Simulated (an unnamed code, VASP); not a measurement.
## Ca (fcc): VASP beside the unnamed code

Aim: how closely do two programs agree when they are given the same cell, functional and k mesh? The cell is taken from a series of runs on this material, whose earlier steps may have relaxed, scaled, displaced or heated it; both programs get it as it stands.

Calculated with the unnamed code; plane waves, with VASP 6.6.1 beside it; PBE0.

## (1) The structure

Symmetry: Fm-3m, No. 225, cubic system. Conventional cell: a = 5.525 Å, b = 5.525 Å, c = 5.525 Å, α = 90.00°, β = 90.00°, γ = 90.00°. Nearest to Ca lie 12 Ca at 3.91 Å.

As a file:

```cif
data_structure
_symmetry_space_group_name_H-M 'P 1'
_symmetry_Int_Tables_number 1
_cell_length_a 3.9070
_cell_length_b 3.9070
_cell_length_c 3.9070
_cell_angle_alpha 60.000
_cell_angle_beta 60.000
_cell_angle_gamma 60.000
_cell_volume 42.17
loop_
_atom_site_label
_atom_site_type_symbol
_atom_site_fract_x
_atom_site_fract_y
_atom_site_fract_z
_atom_site_occupancy
Ca1 Ca 0.00000 0.00000 0.00000 1
```

## (2) the unnamed code: single point, PBE0

The unnamed code runs on its default PAW (the set named soft_2) files.

With cell and atoms fixed, the geometry can't cause a difference; cores, projectors, grids and the points listed under the comparison can.

input.yaml reads:

```yaml
crystal:
  lattice:
    - [0.0, 2.7626732663, 2.7626732663]
    - [2.7626732663, 0.0, 2.7626732663]
    - [2.7626732663, 2.7626732663, 0.0]
  atoms:
    - { symbol: Ca, position: [0.0, 0.0, 0.0] }
basis:
  ecutwfc: 420
  xc_grid: 2
hamiltonian:
  xc: pbe0
kpoints:
  mp_grid: { grid: [7, 7, 7] }
scf:
  occupations: { method: fermi_dirac, width: 0.05 }
  max_iter: 150
output:
  forces: true
  stress: true
checkpoint:
  write: "../pbe0.run"
  compress: false
  write_wavefunctions: false
  write_every: 100000
```

Launch:

```bash
> dft run input.yaml --threads 4 --pin off --max-ram 9420MiB --backend cpu --events-out ev --progress --plain --runs-dir out
```

Numbers of over 12 decimals in the logs are rounded to 6 here.

What it wrote:

```text
Warning: output.stress: scf.convergence.dr2_threshold = 1e-7 eV (the SCF's general default) is looser than the 1e-10 eV advised for a printed stress (1e-10 eV for each atom of the cell: 1). What an SCF threshold leaves in a stress goes as its square root, and in the free energy as the threshold itself, and one threshold admits the most on a small cell: [figures from the program's tests cut] Set scf.convergence.dr2_threshold to 1e-10 eV or tighter. The threshold is an SCF's pass mark: one that does not reach it within its budget of iterations ends unconverged, or closes short of it on a stop that the run arms, and scf.convergence.dr2_threshold's page says what that costs each kind of run
Warning: output.stress: scf.exx.energy_threshold = 1e-6 eV is looser than the 1e-8 eV advised for a stress under a hybrid functional (1e-8 eV for each atom of the cell: 1). Every SCF of the exchange loop can meet its threshold on dr2 while the loop round them stops early: no threshold on dr2 bounds what that leaves in the stress. Set scf.exx.energy_threshold to 1e-8 eV or tighter. The threshold is the loop's pass mark: a loop that does not reach it within its budget of cycles ends unconverged, and scf.exx.energy_threshold's page has the law
Engine: dft, aarch64-unknown-linux-gnu
Pseudopotentials: kind: paw
Pseudopotential: Ca, paw, valence charge 10, recommended cutoff 420 eV (normal), Ca.paw
Functional definition: PBE0
  parameter a = 0.25
  parameter kappa = 0.804
  parameter beta = 0.066725
  exchange = (1 - a)*pbe_x(kappa = kappa, mu = beta*pi^2/3) + a*exact_x
  correlation = pbe_c(beta = beta)
Crystal: 1 atoms, lattice volume = 42.171 Å³
Basis set: ecut = 420 eV, 869 PW (Γ), exchange–correlation on 54×54×54 points (8 copies of the dense FFT grid, shifted against one another)
Bands: 9, of which v1, the nominal top of the filled ones, is band 5 counted from 1 (4 counted from 0)
Symmetry: 48 space group operations
Space group: Fm-3m (ITA 225), of the structure as read, at distance tolerance 3.5e-5 Å
k-points: 20 of 343
Non-local potential: Ca, projectors of the file, l = 0: 3, l = 1: 2, l = 2: 2
PAW form: soft (Blöchl's): semilocal exchange-correlation on the pseudo side does not see the compensation charge
PAW frozen core: Ca, regenerated for the run's functional, and the local potential with it (the file was generated under x = pbe(κ = 0.804, μ = 0.219515), c = pbe(β = 0.066725))
PAW one-centre angular grid: Ca, 110 points (default); XC on 64 Gauss nodes
Initial density: superposition of atomic densities (neutral atoms: chi_scale 0, normalization atom), corrected by the library's trained network
Initial wavefunctions: pseudopotential atomic-orbital guess
Functional: x = pbe(κ = 0.804, μ = 0.219515), c = pbe(β = 0.066725), warm-up for x = 0.75 pbe(κ = 0.804, μ = 0.219515) + 0.25 exact, c = pbe(β = 0.066725)
SCF iter   1: F=—  HF=-1816.870688 eV  |F-HF|=—  |Δ(HF+E_count)|=         —  Δρ=1.05e-3  dr2=6.65e-4  ethr=1.77e-3  ⟨swp⟩=10.2  Hψ=1064  notcnv=0
preconditioner: auto → none  [insulator: Δε(μ)=0.151 eV  Ē_g=3.553 eV  σ=0.050 eV  W_gap=0.64  n_scr=8 (ndim 8)  ℏωp=8.1 eV  f_vac=0.000  D(μ)=1.13/eV (n_scr^D=8)]
SCF iter   2: F=—  HF=-1816.870845 eV  |F-HF|=—  |Δ(HF+E_count)|=   1.57e-4  Δρ=4.41e-4  dr2=8.12e-5  ethr=6.65e-6  ⟨swp⟩=3.8  Hψ=522  notcnv=0
iter 3 solved again at ethr=2.96e-8 eV; its pass at ethr=8.12e-7 eV (dr2=2.96e-6 eV) is discarded
SCF iter   3: F=—  HF=-1816.870904 eV  |F-HF|=—  |Δ(HF+E_count)|=   5.94e-5  Δρ=1.05e-4  dr2=3.04e-6  ethr=2.96e-8  ⟨swp⟩=3.5  Hψ=649  notcnv=0
SCF iter   4: F=—  HF=-1816.870908 eV  |F-HF|=—  |Δ(HF+E_count)|=   4.26e-6  Δρ=1.24e-5  dr2=4.54e-8  ethr=2.96e-8  ⟨swp⟩=3.0  Hψ=308  notcnv=0
SCF iter   5: F=—  HF=-1816.870908 eV  |F-HF|=—  |Δ(HF+E_count)|=   8.88e-9  Δρ=1.99e-6  dr2=1.14e-9  ethr=4.54e-10  ⟨swp⟩=3.5  Hψ=402  notcnv=0
SCF iter   6: F=-1816.870908 eV  HF=-1816.870908 eV  |F-HF|=2.73e-12  |Δ(HF+E_count)|=  2.63e-10  Δρ=2.29e-7  dr2=1.18e-11  ethr=1.14e-11  ⟨swp⟩=4.3  Hψ=418  notcnv=0
SCF 1 converged in 6 iterations: F = -1816.870908 eV  dr2 = 1.18e-11
  greatest PAW one-centre occupation: 0.996 electrons in one spin orbital (limit 2), on the Ca atom at site 0 (counted from 0), in its partial waves of l = 0
Initial density: handed on by an earlier stage of this run
Initial wavefunctions: those handed on with the density
Functional: x = 0.75 pbe(κ = 0.804, μ = 0.219515) + 0.25 exact, c = pbe(β = 0.066725)
Frozen-core exchange: fock
iter 1 solved again at ethr=1.88e-5 eV; its pass at ethr=1.00e-1 eV (dr2=1.88e-3 eV) is discarded
SCF iter   1: F=—  HF=-1817.844128 eV  |F-HF|=—  |Δ(HF+E_count)|=         —  Δρ=2.56e-3  dr2=7.30e-3  ethr=1.88e-5  ⟨swp⟩=5.9  Hψ=1027  notcnv=0
eigensolver tolerance schedule calibrated: the retry pair's looser diagonalisation under-reported the residual by θ = 0.65 (0.17/decade); ethr = c·dr2/N_el runs at the constant in force after the calibration composes with the one it found (an armed cap, an earlier calibration), c = 3.3e-2
preconditioner: auto → none  [insulator: Δε(μ)=0.563 eV  Ē_g=5.276 eV  σ=0.050 eV  W_gap=0.99  n_scr=8 (ndim 8)  ℏωp=8.1 eV  f_vac=0.000  D(μ)=0.02/eV (n_scr^D=0)]
SCF iter   2: F=—  HF=-1817.841348 eV  |F-HF|=—  |Δ(HF+E_count)|=   2.78e-3  Δρ=1.01e-3  dr2=2.35e-3  ethr=1.77e-5  ⟨swp⟩=3.5  Hψ=553  notcnv=0
[...]
SCF 2 converged in 4 iterations: F = -1817.841111 eV  dr2 = 5.52e-8
hybrid outer 1: dexx = +9.842e-3 eV, tail = 3.85e-3 eV
Frozen-core exchange: fock
[...]
preconditioner: auto → none  [insulator: Δε(μ)=0.705 eV  Ē_g=5.250 eV  σ=0.050 eV  W_gap=1.00  n_scr=8 (ndim 8)  ℏωp=8.1 eV  f_vac=0.000  D(μ)=0.01/eV (n_scr^D=0)]
[...]
SCF 3 stopped early in 3 iterations: F = -1817.853789 eV  dr2 = 3.48e-5
  greatest PAW one-centre occupation: 0.997 electrons in one spin orbital (limit 2), on the Ca atom at site 0 (counted from 0), in its partial waves of l = 0
hybrid outer 2: dexx = +1.019e-3 eV, tail = 4.33e-4 eV, Δε = 1.15e-1 eV (about 1.49e-2 eV left of the loop's levels)
Frozen-core exchange: fock
SCF iter   1: F=—  HF=-1817.853833 eV  |F-HF|=—  |Δ(HF+E_count)|=         —  Δρ=4.55e-5  dr2=4.53e-6  ethr=3.53e-6  ⟨swp⟩=2.8  Hψ=381  notcnv=0
preconditioner: auto → none  [insulator: Δε(μ)=0.705 eV  Ē_g=5.244 eV  σ=0.050 eV  W_gap=1.00  n_scr=8 (ndim 8)  ℏωp=8.1 eV  f_vac=0.000  D(μ)=0.01/eV (n_scr^D=0)]
SCF iter   2: F=—  HF=-1817.853834 eV  |F-HF|=—  |Δ(HF+E_count)|=   1.62e-6  Δρ=2.05e-5  dr2=2.77e-6  ethr=1.78e-8  ⟨swp⟩=4.0  Hψ=331  notcnv=0
SCF iter   3: F=—  HF=-1817.853872 eV  |F-HF|=—  |Δ(HF+E_count)|=   3.77e-5  Δρ=9.82e-6  dr2=3.91e-7  ethr=1.16e-9  ⟨swp⟩=4.5  Hψ=507  notcnv=0
SCF iter   4: F=—  HF=-1817.853873 eV  |F-HF|=—  |Δ(HF+E_count)|=   9.88e-7  Δρ=5.77e-6  dr2=7.92e-8  ethr=6.97e-10  ⟨swp⟩=3.9  Hψ=365  notcnv=0  defer=3
SCF iter   5: F=—  HF=-1817.853873 eV  |F-HF|=—  |Δ(HF+E_count)|=   4.39e-9  Δρ=2.64e-6  dr2=6.05e-8  ethr=2.04e-10  ⟨swp⟩=3.2  Hψ=351  notcnv=0  defer=1
Mixer restart at iter 5: flushing history
SCF iter   6: F=—  HF=-1817.853873 eV  |F-HF|=—  |Δ(HF+E_count)|=   1.64e-7  Δρ=2.61e-6  dr2=1.88e-8  ethr=5.29e-11  ⟨swp⟩=4.7  Hψ=465  notcnv=0  defer=1
SCF iter   7: F=-1817.853873 eV  HF=-1817.853873 eV  |F-HF|=5.49e-10  |Δ(HF+E_count)|=   3.13e-8  Δρ=1.33e-6  dr2=3.60e-9  ethr=5.29e-11  ⟨swp⟩=3.2  Hψ=330  notcnv=0  defer=4
SCF 4 converged in 7 iterations: F = -1817.853873 eV  dr2 = 3.60e-9
  Residual-converged pass: ⟨swp⟩=2.8  Hψ=296  notcnv=0  max |occ|·‖R‖ = 2.1e-6 eV (tolerance 2.4e-6 eV)  dr2=3.62e-9  dr2_onsite=1.45e-11  max |Δocc| = 3.6e-13
hybrid outer 3: dexx = +1.645e-5 eV, tail = 4.10e-6 eV, Δε = 9.86e-3 eV (about 1.84e-4 eV left of the loop's levels)
Frozen-core exchange: fock
SCF iter   1: F=—  HF=-1817.853873 eV  |F-HF|=—  |Δ(HF+E_count)|=         —  Δρ=1.68e-6  dr2=2.44e-9  ethr=1.33e-9  ⟨swp⟩=5.6  Hψ=495  notcnv=0
preconditioner: auto → none  [insulator: Δε(μ)=0.704 eV  Ē_g=5.244 eV  σ=0.050 eV  W_gap=1.00  n_scr=8 (ndim 8)  ℏωp=8.1 eV  f_vac=0.000  D(μ)=0.01/eV (n_scr^D=0)]
SCF iter   2: F=-1817.853873 eV  HF=-1817.853873 eV  |F-HF|=2.67e-10  |Δ(HF+E_count)|=  1.82e-10  Δρ=9.28e-7  dr2=6.85e-10  ethr=2.14e-11  ⟨swp⟩=2.7  Hψ=304  notcnv=0  defer=4
SCF 5 converged in 2 iterations: F = -1817.853873 eV  dr2 = 6.85e-10
  Residual-converged pass: ⟨swp⟩=2.5  Hψ=287  notcnv=0  max |occ|·‖R‖ = 2.4e-6 eV (tolerance 2.4e-6 eV)  dr2=6.89e-10  dr2_onsite=6.50e-12  max |Δocc| = 1.5e-13
hybrid outer 4: dexx = +1.175e-9 eV, tail = 1.38e-9 eV, Δε = 4.55e-5 eV (about 2.74e-5 eV left of the loop's levels), ΔF = 7.32e-30 eV/Å (tail inf)
hybrid SCF converged: 4 outer / 16 inner (+6 warm-up), last move |dexx| = 1.18e-9 eV, tail = 1.38e-9 eV
Stability not checked: this state was not tested for a lower state beside it, because the functional holds exact exchange (a hybrid, or Hartree-Fock), whose exchange loop this test does not read (fock_operator; see scf.lower_state_search)
Free energy (F): -1817.853873 eV
Frozen-core exchange: fock
Harris-Foulkes:  -1817.853873 eV  (|F-HF|=2.67e-10)
Internal energy: -1817.853735 eV  (E = F + TS)
E sigma→0 (E₀):  -1817.853804 eV
Entropy (-TS):   -0.000138 eV (-0.138 meV/atom)
Fermi energy:    5.026369 eV
--- Per-component energies (eV) ---
  E_band       = -199.797435
  E_kinetic    = 275.054212
  E_local      = -845.472168  (includes V_loc(G=0)·N_el)
  E_nonlocal   = 63.198377
  E_hartree    = 281.977666
  E_xc         = -104.582418
  E_vxc        = -130.273538  (∫ρ·V_xc dr)
  E_exx        = -31.879638  (= α·E_x^exact, valence–valence)
  E_paw        = -858.572350  (= ΣΔE_a)
  E_vpaw       = -62.500557  (= ΣTr[D̂ρ^β])
  E_aug_tail   = -0.000006  (compensation charges beyond the density's cutoff)
  E_ewald      = -597.432107
  E_core_change = -0.145302  (= ΣΔE_core)
  E_smearing   = -0.000138  (= −TS)
  E_closure    = -0.000000  (closes the sum)
  Σ components = -1817.853873   (vs F -1817.853873, Δ=2.27e-13)
--- Forces (eV/Å), atoms counted from 1 ---
  atom   1  Ca     0.00000000    -0.00000000    -0.00000000
  max |Σ_I F_I| component: 7.36e-30 eV/Å
--- Stress (GPa, compression-positive) ---
        0.675816       0.000000       0.000000
       -0.000000       0.675816       0.000000
        0.000000       0.000000       0.675816
  P = ⅓ Tr σ = 0.6758 GPa (6.758 kbar)
--- Band table (eV; the first three rows and the last of 20) ---
  k-point 0: bands = ["-41.1405", "-20.5444", "-20.5444", "-20.5444", "-0.3071", "8.6122", "8.6122"]
  k-point 1: bands = ["-41.1379", "-20.5730", "-20.5481", "-20.5481", "0.0912", "8.1488", "8.7296"]
  k-point 2: bands = ["-41.1319", "-20.6358", "-20.5564", "-20.5564", "1.2516", "7.0681", "8.6946"]
  k-point 19: bands = ["-41.1224", "-20.6437", "-20.6359", "-20.5913", "5.3727", "6.2273", "6.3122"]
  guard bands above this table: 2 of the run's 9 bands. The solve was not asked for them (output.publish_guard_bands: true or output.eigenvalues: true publishes all)
```

Elapsed: 38 s, on 4 threads of Arm Neoverse V2, overloaded host.

Reading the cycles: dr2 is the Hartree energy of the density residual (eV), the measure of convergence; HF is the Harris–Foulkes estimate of the energy, which meets the free energy F at convergence.

The run ends at a pressure of 0.68 GPa.

## (3) VASP: single point, PBE0

The same cell, functional, mesh and smearing now go to VASP, with its own data sets.

Lines of VASP's logs that name or quote its potential files are left out.

The run reads the wave functions of an earlier VASP run, which isn't shown here.

INCAR reads:

```
SYSTEM = Ca
PREC = Accurate
ENCUT = 400
EDIFF = 1E-06
NELM = 100
ISMEAR = -1
SIGMA = 0.05
LREAL = .FALSE.
ALGO = Normal
LHFCALC = .TRUE.
AEXX = 0.25
GGA = PE
LASPH = .TRUE.
NBANDS = 11
PRECFOCK = Fast
LORBIT = 11
LWAVE = .FALSE.
LCHARG = .FALSE.
KPAR = 8
ISIF = 2
```

POSCAR reads:

```
Ca
1.0
    0.0000000000      2.7626732663      2.7626732663
    2.7626732663      0.0000000000      2.7626732663
    2.7626732663      2.7626732663      0.0000000000
Ca
1
Direct
    0.0000000000      0.0000000000      0.0000000000
```

KPOINTS reads:

```
Automatic mesh
0
Gamma
7 7 7
0 0 0
```

PAW data sets: Ca_sv (PBE family, release 64).

Launch:

```bash
> mpirun -np 8 vasp_std
```

What it wrote:

```text
[banner, memory and clock lines left out]
running    8 mpi-ranks, on    1 nodes
 distrk:  each k-point on    1 cores,    8 groups
 distr:  one band on    1 cores,    1 groups

 POSCAR found type information on POSCAR Ca
 POSCAR found :  1 types and       1 ions
|                                                                             |
|           W    W    AA    RRRRR   N    N  II  N    N   GGGG   !!!           |
|           W    W   A  A   R    R  NN   N  II  NN   N  G    G  !!!           |
|           W    W  A    A  R    R  N N  N  II  N N  N  G       !!!           |
|           W WW W  AAAAAA  RRRRR   N  N N  II  N  N N  G  GGG   !            |
|           WW  WW  A    A  R   R   N   NN  II  N   NN  G    G                |
|           W    W  A    A  R    R  N    N  II  N    N   GGGG   !!!           |
|                                                                             |
|     For optimal performance we recommend to set                             |
|       NCORE = 2 up to number-of-cores-per-socket                            |
|     NCORE specifies how many cores store one orbital (NPAR=cpu/NCORE).      |
|     This setting can greatly improve the performance of VASP for DFT.       |
|     The default, NCORE=1 might be grossly inefficient on modern             |
|     multi-core architectures or massively parallel machines. Do your        |
|     Unfortunately you need to use the default for GW and RPA                |
|     calculations (for HF NCORE is supported but not extensively tested      |
|     yet).                                                                   |
|                                                                             |

 LDA part: xc-table for (Slater+PW92), standard interpolation
 found WAVECAR, reading the header
 POSCAR, INCAR and KPOINTS ok, starting setup
 FFT: planning ... GRIDC
 FFT: planning ... GRID_SOFT
 FFT: planning ... GRID
 reading WAVECAR
 the WAVECAR file was read successfully
 initial charge from wavefunction
 entering main loop
       N       E                     dE             d eps       ncg     rms          rms(c)
DAV:   1    -0.183542705533E+01   -0.18354E+01   -0.23420E-01   483   0.246E+00    0.263E-01
DAV:   2    -0.184431342774E+01   -0.88864E-02   -0.17374E-02   551   0.798E-01    0.175E-01
DAV:   3    -0.184356609303E+01    0.74733E-03   -0.19588E-03   525   0.328E-01    0.995E-02
DAV:   4    -0.184318367064E+01    0.38242E-03   -0.51412E-04   536   0.172E-01    0.572E-02
DAV:   5    -0.184304466100E+01    0.13901E-03   -0.13982E-04   558   0.790E-02    0.363E-02
DAV:   6    -0.184299569420E+01    0.48967E-04   -0.42225E-05   552   0.363E-02    0.241E-02
DAV:   7    -0.184297944190E+01    0.16252E-04   -0.15134E-05   567   0.179E-02    0.162E-02
DAV:   8    -0.184297458254E+01    0.48594E-05   -0.59741E-06   586   0.109E-02    0.108E-02
DAV:   9    -0.184297343360E+01    0.11489E-05   -0.25071E-06   483   0.732E-03    0.713E-03
DAV:  10    -0.184297336664E+01    0.66955E-07   -0.97779E-07   381   0.489E-03
   1 F= -.18429734E+01 E0= -.18429332E+01  d E =-.802558E-04
```

From OUTCAR (step 3):

```text
ion  position               nearest neighbor table
   1  0.000  0.000  0.000-

  LATTYP: Found a face centered cubic cell.
 ALAT       =     5.5253465326

 Subroutine GETGRP returns: Found 48 space group operations
 (whereof 48 operations were pure point group operations)

The static configuration has the point symmetry O_h .

 Found     20 irreducible k-points:

   k-points           NKPTS =     20   k-points in BZ     NKDIM =    343   number of bands    NBANDS=     11

   dimension x,y,z NGX =    28 NGY =   28 NGZ =   28
   dimension x,y,z NGXF=    56 NGYF=   56 NGZF=   56

   ENCUT  =  400.0 eV  29.40 Ry    5.42 a.u.   6.37  6.37  6.37*2*pi/ulx,y,z

   NELECT =      10.0000    total number of electrons

 k-points in reciprocal lattice and weights: Automatic mesh
   0.00000000  0.00000000  0.00000000       0.003
   0.14285714  0.00000000  0.00000000       0.023
   0.28571429  0.00000000  0.00000000       0.023
   0.42857143  0.00000000  0.00000000       0.023
   0.14285714  0.14285714  0.00000000       0.017
   0.28571429  0.14285714  0.00000000       0.070
   0.42857143  0.14285714  0.00000000       0.070
  -0.42857143  0.14285714  0.00000000       0.070
  -0.28571429  0.14285714  0.00000000       0.070
[...]
-0.42857143  0.42857143  0.14285714       0.070
  -0.28571429  0.42857143  0.14285714       0.070

  exchange ACFDT corr.  =         0.00000000  see jH, gK, PRB 81, 115126

 average (electrostatic) potential at core
       1 -43.6297

 E-fermi :   2.0442

 k-point     1 :       0.0000    0.0000    0.0000
  band No.  band energies     occupation
      1     -44.1058      2.00000
      2     -23.5130      2.00000
      3     -23.5130      2.00000
      4     -23.5130      2.00000
      5      -3.3071      2.00000
      6       5.6388      0.00000
      7       5.6388      0.00000
      8       5.6388      0.00000
      9       6.8742      0.00000
     10       6.8742      0.00000
    ...

 k-point     2 :       0.1429    0.0000    0.0000
  band No.  band energies     occupation
      1     -44.1032      2.00000
      2     -23.5417      2.00000
      3     -23.5167      2.00000
      4     -23.5167      2.00000
      5      -2.9008      2.00000
      6       5.1747      0.00000
      7       5.7570      0.00000
      8       5.7570      0.00000
      9       6.7642      0.00000
     10       6.7642      0.00000
    ...

 k-point     3 :       0.2857    0.0000    0.0000
  band No.  band energies     occupation
      1     -44.0972      2.00000
      2     -23.6050      2.00000
      3     -23.5251      2.00000
      4     -23.5251      2.00000
      5      -1.7429      2.00000
      6       4.0853      0.00000
      7       5.7216      0.00000
      8       5.7216      0.00000
      9       6.9824      0.00000
     10       6.9824      0.00000
    ...

  Total        0.1774179      0.1774179      0.1774179     -0.0000000      0.0000000      0.0000000
  in kB        6.7404578      6.7404578      6.7404578     -0.0000000      0.0000000      0.0000000
  external PRESSURE =       6.7404578 kB  Pullay stress =       0.0000000 kB

  energy-cutoff  :      400.00
  volume of cell :       42.17
      direct lattice vectors                 reciprocal lattice vectors
     0.000000000  2.762673266  2.762673266    -0.180984124  0.180984124  0.180984124
     2.762673266  0.000000000  2.762673266     0.180984124 -0.180984124  0.180984124
     2.762673266  2.762673266  0.000000000     0.180984124  0.180984124 -0.180984124

 POSITION                                       TOTAL-FORCE (eV/Angst)
 -----------------------------------------------------------------------------------
      0.00000      0.00000      0.00000        -0.000000      0.000000      0.000000
 -----------------------------------------------------------------------------------
    total drift:                                0.000000      0.000000     -0.000000

  FREE ENERGIE OF THE ION-ELECTRON SYSTEM (eV)
  ---------------------------------------------------
  free  energy   TOTEN  =        -1.8429733666 eV

  energy  without entropy=       -1.8428931108  energy(sigma->0) =       -1.84293324

 total charge
# of ion       s       p       d       tot
------------------------------------------
    1        2.081   5.844   0.111   8.035

[... 3 further parts left out ...]
```

The run ends at a pressure of 0.67 GPa.

## (4) Comparison

Known differences besides the potentials themselves: exact exchange at q = 0 is treated differently, which shows on coarse meshes; VASP keeps PBE cores, the unnamed code makes them for the functional; the cutoff is 420 eV in the unnamed code and 400 eV in VASP; VASP takes a coarser grid for exact exchange (PRECFOCK = Fast). Total energies have different zeros and are not compared.

Compared:

```
      quantity  unnamed  VASP  difference
pressure (GPa)    0.68  0.67        0.00
```

## (5) Results

| Quantity | Value |
| --- | --- |
| difference in pressure (single point, PBE0) | 0.0018 GPa |

The difference in pressure is 0.0018 GPa (single point, PBE0), within the 1 GPa picked in this series as the mark of a large difference. How closely two codes agree says nothing of how well the functional describes the real material.

[Lines on the potential files, build, host, timing and source positions are cut from VASP's logs without a mark.]

[Logs are printed without paths, hosts, clocks, repeated set-up lines and the standing remarks that a program may print on its own settings, such as how far it seeks lower states.]

[Hosts, paths, dates, database ids (printed as entryN), source tags and the programs' standing remarks are cut or masked in the printed files.]

[VASP runs that did not converge can be left out without a line of their own.]
